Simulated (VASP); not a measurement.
A run of VASP 6.6.1:

INCAR

```
  ALGO = Fast
  EDIFF = 1E-6
  ENCUT = 520
  GGA = PE
  ISIF = 2
  ISMEAR = 0
  LASPH = True
  LCHARG = False
  LREAL = False
  LWAVE = False
  NBANDS = 30
  NELM = 60
  PREC = Accurate
  SIGMA = 0.1
```

File KPOINTS:

```
k-points
0
Gamma
  4 4 4
```

Contents of POSCAR:

```
Tl3S
1.0
    4.8670646477      0.0000000000      0.0000000000
    0.0000000000      4.8670646477      0.0000000000
    0.0000000000      0.0000000000      4.8670646477
Tl S
3 1
Direct
    0.0000000000      0.5000000000      0.5000000000
    0.5000000000      0.5000000000      0.0000000000
    0.5000000000      0.0000000000      0.5000000000
    0.0000000000      0.0000000000      0.0000000000
```

Potentials or basis: VASP PAW PBE potentials, release 64 (Tl_d, S).

Launch:

```console
$ cat potpaw_PBE.64/Tl_d/POTCAR potpaw_PBE.64/S/POTCAR > POTCAR
$ mpirun -np 1 vasp_std > vasp.out
```

Hardware: 1 thread of Intel(R) Xeon(R) Platinum 8375C CPU @ 2.90GHz (Ice Lake) (shared host).

**Question.** Estimate the wall time of this run.

**Answer.** It took 27 s on 1 thread of Intel(R) Xeon(R) Platinum 8375C CPU @ 2.90GHz (Ice Lake), on a shared host, peak memory 0.21 GiB. Counts: scf iterations 14, k points 10.
